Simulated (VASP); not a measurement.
RbCdF3 in VASP 6.6.1, single-point calculation

INCAR

```
LCHARG = .FALSE.
NBANDS = 29
ENCUT = 520
LWAVE = .FALSE.
EDIFF = 1E-7
PREC = Accurate
IBRION = -1
TIME = 0.4
ISMEAR = -1
LREAL = .FALSE.
ALGO = Damped
ISIF = 2
GGA = PE
SIGMA = 0.02
LASPH = .TRUE.
NSW = 0
NELM = 86
```

KPOINTS

```
KPOINTS created by Atomic Simulation Environment
0
Gamma
6 6 6
0 0 0
```

POSCAR

```
Rb Cd F
 1.0000000000000000
     4.4145942294636367   -0.0000000000000000   -0.0000000000000000
     0.0000000000000000    4.4145942294636367    0.0000000000000000
    -0.0000000000000000    0.0000000000000000    4.4145942294636367
 Rb  Cd  F
   1   1   3
Cartesian
  0.0000000000000000 -0.0000000000000000 -0.0000000000000000
  2.2072971147318183  2.2072971147318183  2.2072971147318183
 -0.0000000000000000  2.2072971147318183  2.2072971147318183
  2.2072971147318183  0.0000000000000000  2.2072971147318183
  2.2072971147318183  2.2072971147318183 -0.0000000000000000
```

The recommended PBE PAW datasets give the neutral cell 42 valence electrons.

Command

```
mpirun -np 1 vasp_std
```

OSZICAR

```
N       E                     dE             d eps       ncg     rms           ort
DAV:   1     0.503861794842E+03    0.50386E+03   -0.22614E+04   580   0.146E+03
DAV:   2     0.444213123181E+02   -0.45944E+03   -0.43658E+03   580   0.432E+02
DAV:   3    -0.144568444393E+02   -0.58878E+02   -0.57944E+02   580   0.159E+02
DAV:   4    -0.210937235391E+02   -0.66369E+01   -0.65531E+01   580   0.576E+01
DAV:   5    -0.218324893369E+02   -0.73877E+00   -0.73031E+00   580   0.190E+01
SDA:   6    -0.143858270642E+02    0.74467E+01   -0.10564E+02   580   0.264E+02   0.000E+00
DMP:   7    -0.183512991261E+02   -0.39655E+01   -0.41040E+00   580   0.387E+01  -0.744E+01
DMP:   8    -0.184591854074E+02   -0.10789E+00   -0.15718E+01   580   0.413E+01  -0.517E+00
DMP:   9    -0.191235166634E+02   -0.66433E+00   -0.93118E-01   580   0.448E+00  -0.562E+00
DMP:  10    -0.191341590471E+02   -0.10642E-01   -0.20344E+00   580   0.573E+00  -0.170E+00
...
DMP:  23    -0.192489554838E+02   -0.13065E-04   -0.91109E-05   580   0.130E-04   0.256E-04
DMP:  24    -0.192489631449E+02   -0.76611E-05   -0.45854E-05   580   0.590E-05   0.146E-04
DMP:  25    -0.192489669752E+02   -0.38303E-05   -0.23820E-05   580   0.311E-05   0.746E-05
DMP:  26    -0.192489688823E+02   -0.19071E-05   -0.11176E-05   580   0.139E-05   0.366E-05
DMP:  27    -0.192489698541E+02   -0.97181E-06   -0.53184E-06   580   0.646E-06   0.179E-05
DMP:  28    -0.192489703193E+02   -0.46516E-06   -0.25383E-06   580   0.317E-06   0.831E-06
DMP:  29    -0.192489705209E+02   -0.20156E-06   -0.12587E-06   580   0.157E-06   0.413E-06
DMP:  30    -0.192489706397E+02   -0.11885E-06   -0.70292E-07   580   0.907E-07   0.223E-06
DMP:  31    -0.192489707134E+02   -0.73688E-07   -0.42991E-07   580   0.573E-07   0.131E-06
   1 F= -.19248971E+02 E0= -.19248971E+02  d E =-.309283E-12
```

Standard output (part)

```
POSCAR found type information on POSCAR RbCdF
 POSCAR found :  3 types and       5 ions
 LDA part: xc-table for (Slater+PW92), standard interpolation
 POSCAR, INCAR and KPOINTS ok, starting setup
 WAVECAR not read
 entering main loop
 final diagonalization occupied
```

From OUTCAR

```
k-points           NKPTS =     20   k-points in BZ     NKDIM =     20   number of bands    NBANDS=     29

   NELECT =      42.0000    total number of electrons

   dimension x,y,z NGX =    36 NGY =   36 NGZ =   36
   dimension x,y,z NGXF=    72 NGYF=   72 NGZF=   72

  energy-cutoff  :      520.00
  volume of cell :       86.03
      direct lattice vectors                 reciprocal lattice vectors
     4.414594229  0.000000000  0.000000000     0.226521385  0.000000000  0.000000000
     0.000000000  4.414594229  0.000000000     0.000000000  0.226521385  0.000000000
     0.000000000  0.000000000  4.414594229     0.000000000  0.000000000  0.226521385

 k-points in reciprocal lattice and weights: KPOINTS created by Atomic Simulation Env
   0.00000000  0.00000000  0.00000000       0.005
   0.16666667  0.00000000  0.00000000       0.028
   0.33333333  0.00000000  0.00000000       0.028
   0.50000000  0.00000000  0.00000000       0.014
   0.16666667  0.16666667  0.00000000       0.056
   0.33333333  0.16666667  0.00000000       0.111
   0.50000000  0.16666667  0.00000000       0.056
   0.33333333  0.33333333  0.00000000       0.056
   ...

 E-fermi :  -0.8395

 k-point     1 :       0.0000    0.0000    0.0000
  band No.  band energies     occupation
      1     -25.2750      2.00000
      2     -22.1599      2.00000
      3     -21.8994      2.00000
      4     -21.8994      2.00000
      5      -9.3606      2.00000
      6      -9.3606      2.00000
      7      -9.3606      2.00000
      8      -6.4174      2.00000
      9      -6.4174      2.00000
     10      -6.4174      2.00000
     11      -5.9896      2.00000
     12      -5.9896      2.00000
     13      -4.5694      2.00000
     14      -4.5694      2.00000
     15      -4.5694      2.00000
     16      -3.0642      2.00000
     17      -3.0642      2.00000
     18      -3.0642      2.00000
     19      -2.9261      2.00000
     20      -2.9261      2.00000
     21      -2.9261      2.00000
     22       1.8317      0.00000
     23       6.7781      0.00000
     24       6.7791      0.00000
     25       7.7201      0.00000
     26       9.3744      0.00000
     27       9.4074      0.00000
     28      10.0347      0.00000
     29      11.1379      0.00000

 k-point     2 :       0.1667    0.0000    0.0000
  band No.  band energies     occupation
      1     -25.2696      2.00000
      2     -22.1446      2.00000
      3     -21.9025      2.00000
      4     -21.8984      2.00000
      5      -9.3721      2.00000
      6      -9.3502      2.00000
      7      -9.3502      2.00000
      8      -6.5530      2.00000
      9      -6.4595      2.00000
     10      -6.4595      2.00000
     11      -6.4165      2.00000
     12      -5.9893      2.00000
     13      -4.5509      2.00000
     14      -4.5509      2.00000
     15      -4.0975      2.00000
     16      -3.1002      2.00000
     17      -3.0543      2.00000
     18      -3.0543      2.00000
     19      -3.0209      2.00000
     20      -2.9209      2.00000
     21      -2.9209      2.00000
     22       2.3056      0.00000
     23       6.9236      0.00000
     24       6.9671      0.00000
     25       7.8590      0.00000
     26       9.1884      0.00000
     27       9.2651      0.00000
     28       9.8098      0.00000
     29      11.5373      0.00000

 ...

  Total        2.0199474      2.0199474      2.0199474     -0.0000000      0.0000000     -0.0000000
  in kB       37.6164901     37.6164901     37.6164901     -0.0000000      0.0000000     -0.0000000
  external PRESSURE =      37.6164901 kB  Pullay stress =       0.0000000 kB

 POSITION                                       TOTAL-FORCE (eV/Angst)
 -----------------------------------------------------------------------------------
      0.00000      0.00000      0.00000         0.000000      0.000000      0.000000
      2.20730      2.20730      2.20730         0.000000      0.000000      0.000000
      0.00000      2.20730      2.20730         0.000000      0.000000      0.000000
      2.20730      0.00000      2.20730         0.000000      0.000000      0.000000
      2.20730      2.20730      0.00000         0.000000      0.000000      0.000000
 -----------------------------------------------------------------------------------
    total drift:                                0.000000      0.000000      0.000000

  FREE ENERGIE OF THE ION-ELECTRON SYSTEM (eV)
  ---------------------------------------------------
  free  energy   TOTEN  =       -19.2489707134 eV

  energy  without entropy=      -19.2489707134  energy(sigma->0) =      -19.24897071
```

It converged. Results: gap between bands v and c on the k mesh 3.20 eV; least direct gap on the k mesh 4.76 eV; pressure 3.8 GPa. Band v is the last that the valence electrons fill when counted band by band, and c is the next.

On sound settings PBE gives a gap of 3.20 eV on its mesh and a pressure of 3.8 GPa for the intended cell.

The run took about 60 s on one core of a shared host (Intel Xeon Platinum 8488C) and held 0.27 GiB at most.
